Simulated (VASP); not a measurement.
# MgS in VASP: single point with LDA

Aim: the single point of MgS with LDA.

Everything below comes from runs of VASP 6.6.1. Logs are shortened: lines on timing, memory, paths and dates and some standing lists are left out, and cuts for length are marked.

## (1) Starting point

The cell holds a slab with vacuum, 4 atoms: a = 4.433 Å, b = 4.433 Å, c = 17.230 Å, α = 90.00°, β = 90.00°, γ = 90.00°.

## (2) Single point, LDA

Input file INCAR:

```
  ALGO = Normal
  EDIFF = 1E-6
  ENCUT = 520
  GGA = CA
  ISIF = 2
  ISMEAR = 0
  LASPH = True
  LCHARG = False
  LREAL = False
  LWAVE = False
  NBANDS = 16
  NELM = 60
  PREC = Accurate
  SIGMA = 0.01
```

Input file KPOINTS:

```
k-points
0
Gamma
  6 6 1
```

Input file POSCAR:

```
MgS
1.0
    4.4330362586      0.0000000000      0.0000000000
    0.0000000000      4.4330362586      0.0000000000
    0.0000000000      0.0000000000     17.2300000000
S Mg
2 2
Direct
    0.0000000000      0.0000000000      0.5646440760
    0.5000000000      0.5000000000      0.4353559240
    0.5000000000      0.0000000000      0.5000000000
    0.0000000000      0.5000000000      0.5000000000
```

Potentials or basis: VASP PAW LDA potentials, release 64 (S, Mg).

Command:

```sh
$ cat potpaw_LDA.64/S/POTCAR potpaw_LDA.64/Mg/POTCAR > POTCAR
$ mpirun -np 1 vasp_std > vasp.out
```

OUTCAR:

```text
EDIFF = 1E-6
   ENCUT = 520
   GGA = CA
   ISIF = 2
   ISMEAR = 0
   LASPH = True
   LREAL = False
   NELM = 60
   PREC = Accurate

 ion  position               nearest neighbor table
   1  0.000  0.000  0.565-   3 2.48   4 2.48   4 2.48   3 2.48
   2  0.500  0.500  0.435-   3 2.48   4 2.48   3 2.48   4 2.48
   3  0.500  0.000  0.500-   1 2.48   2 2.48   2 2.48   1 2.48   4 3.13   4 3.13   4 3.13   4 3.13

   4  0.000  0.500  0.500-   1 2.48   2 2.48   1 2.48   2 2.48   3 3.13   3 3.13   3 3.13   3 3.13

  LATTYP: Found a simple tetragonal cell.
 ALAT       =     4.4330362586
 C/A-ratio  =     3.8867266124

  Lattice vectors:

 A1 = (   4.4330362586,   0.0000000000,   0.0000000000)
 A2 = (   0.0000000000,   4.4330362586,   0.0000000000)
 A3 = (   0.0000000000,   0.0000000000,  17.2300000000)

Analysis of symmetry for initial positions (statically):
=====================================================================
 Subroutine PRICEL returns:
 Original cell was already a primitive cell.

 Routine SETGRP: Setting up the symmetry group for a
 simple tetragonal supercell.

 Subroutine GETGRP returns: Found 16 space group operations
 (whereof  8 operations were pure point group operations)
 out of a pool of 16 trial point group operations.

The static configuration has the point symmetry C_4v.
 The point group associated with its full space group is D_4h.

Analysis of symmetry for dynamics (positions and initial velocities):
=====================================================================
 Subroutine PRICEL returns:
 Original cell was already a primitive cell.

 Routine SETGRP: Setting up the symmetry group for a
 simple tetragonal supercell.

 Subroutine GETGRP returns: Found 16 space group operations
 (whereof  8 operations were pure point group operations)
 out of a pool of 16 trial point group operations.

The dynamic configuration has the point symmetry C_4v.
 The point group associated with its full space group is D_4h.

 Subroutine INISYM returns: Found 16 space group operations
 (whereof  8 operations are pure point group operations),
 and found     1 'primitive' translations

----------------------------------------------------------------------------------------

                                     Primitive cell

  volume of cell :     338.6007

  direct lattice vectors                    reciprocal lattice vectors
     4.433036259  0.000000000  0.000000000     0.225579026  0.000000000  0.000000000
[... 80 lines left out ...]
   NFREE  =      0    steps in history (QN), initial steepest desc. (CG)
   ISIF   =      2    stress and relaxation
   ISYM   =      2    0-nonsym 1-usesym 2-fastsym
   POTIM  = 0.5000    time-step for ionic-motion
   TEBEG  =    0.0;   TEEND  =   0.0 temperature during run
   PSTRESS=    0.0 pullay stress
   NELECT =      16.0000    total number of electrons
   NUPDOWN=      -1.0000    fix difference up-down
   EMIN   =  10.00;   EMAX   =-10.00  energy-range for DOS
   EFERMI =   0.00;   METHOD = LEGACY
   ISMEAR =     0;   SIGMA  =   0.01  broadening in eV -4-tet -1-fermi 0-gaus
   EFERMI_NEDOS =   21; number of points for ismear=-14 and -15
   IALGO  =     38    algorithm
   IMIX   =      4    mixing-type and parameters
     AMIX     =   0.40;   BMIX     =  1.00
     AMIX_MAG =   1.60;   BMIX_MAG =  1.00
  volume/ion in A,a.u.               =      84.65       571.25
  Fermi-wavevector in a.u.,A,eV,Ry     =   0.591860  1.118453  4.766095  0.350298
  Thomas-Fermi vector in A             =   1.640451
   LORBIT       =      0    0 simple, 1 ext, 2 COOP (PROOUT), +10 PAW based schemes
   GGA     = CA    functional components
   LHFCALC =     F    Hartree Fock is set to
   AEXX    =    0.0000 exact exchange contribution
   IVDW    =     0    specifies the selected vdW correction
   LEPSILON=     F    determine dielectric tensor
   LRPA    =     F    only Hartree local field effects (RPA)
 non-spin polarized calculation
 Gauss-broadening in eV      SIGMA  =   0.01
  energy-cutoff  :      520.00
  volume of cell :      338.60
 maximum number of plane-waves:      9132
 NGX is ok and might be reduce to    36
   NGX = 17   NGY = 17   NGZ = 65

 number of electron      16.0000004 magnetization

 Free energy of the ion-electron system (eV)
  ---------------------------------------------------
  ext. energy  EPLUGINS =         0.00000000
  ---------------------------------------------------
  free energy    TOTEN  =       -17.76951612 eV

  energy without entropy =      -17.76951612  energy(sigma->0) =      -17.76951612

 E-fermi :  -4.8062     XC(G=0):  -2.9189

 val. band max:       -4.8570758917   @ k =   0.3333   0.1667   0.0000
 cond. band min:      -1.1831851388   @ k =   0.0000   0.0000   0.0000
 fundamental gap:      3.6738907529
 Fermi energy:        -4.8062193383

 k-point     1 :       0.0000    0.0000    0.0000
  band No.  band energies     occupation
      1     -15.9411      2.00000
      2     -15.0467      2.00000
      3      -6.6512      2.00000
      4      -6.6512      2.00000
      5      -6.2916      2.00000
      6      -5.3930      2.00000
[... 167 lines left out ...]
      3      -7.9800      2.00000
      4      -7.9800      2.00000
      5      -5.7798      2.00000
      6      -5.7798      2.00000
[... 8 lines left out ...]
     15       4.3564      0.00000
     16       4.3564      0.00000

------------------------ aborting loop because EDIFF is reached ----------------------------------------

  FORCE on cell =-STRESS in cart. coord.  units (eV):
  Direction    XX          YY          ZZ          XY          YZ          ZX
  --------------------------------------------------------------------------------------
  -------------------------------------------------------------------------------------
  Total       -1.9536093     -1.9536093     -0.8056495      0.0000000      0.0000000      0.0000000
  in kB       -9.2440108     -9.2440108     -3.8121402      0.0000000      0.0000000      0.0000000
  external PRESSURE =      -7.4333873 kB  Pullay stress =       0.0000000 kB

 VOLUME and BASIS-vectors are now :
 -----------------------------------------------------------------------------
  energy-cutoff  :      520.00
  volume of cell :      338.60
      direct lattice vectors                 reciprocal lattice vectors
     4.433036259  0.000000000  0.000000000     0.225579026  0.000000000  0.000000000
     0.000000000  4.433036259  0.000000000     0.000000000  0.225579026  0.000000000
     0.000000000  0.000000000 17.230000000     0.000000000  0.000000000  0.058038305

 POSITION                                       TOTAL-FORCE (eV/Angst)
 -----------------------------------------------------------------------------------
      0.00000      0.00000      9.72882         0.000000      0.000000     -0.354395
      2.21652      2.21652      7.50118         0.000000     -0.000000      0.354395
      2.21652      0.00000      8.61500         0.000000     -0.000000      0.000000
      0.00000      2.21652      8.61500         0.000000      0.000000      0.000000
 -----------------------------------------------------------------------------------
    total drift:                                0.000000      0.000000      0.000000

  FREE ENERGIE OF THE ION-ELECTRON SYSTEM (eV)
  ---------------------------------------------------
  free  energy   TOTEN  =       -17.7695161175 eV

  energy  without entropy=      -17.7695161175  energy(sigma->0) =      -17.76951612
```

Run time: 80 s. Hardware: 1 thread of Intel Xeon 6975P-C (Granite Rapids), shared host; peak memory 0.33 GiB.

Results:

```yaml
Free_energy: -17.7695 eV
Largest_force: 0.354 eV/Å
Band_gap_on_the_k_mesh: 3.67 eV, indirect (least direct gap 4.03 eV)
```

Forces in eV/Å, atoms in the order of the input:
```
S    0.000  0.000 -0.354
S    0.000  0.000  0.354
Mg   0.000  0.000  0.000
Mg   0.000  0.000  0.000
```
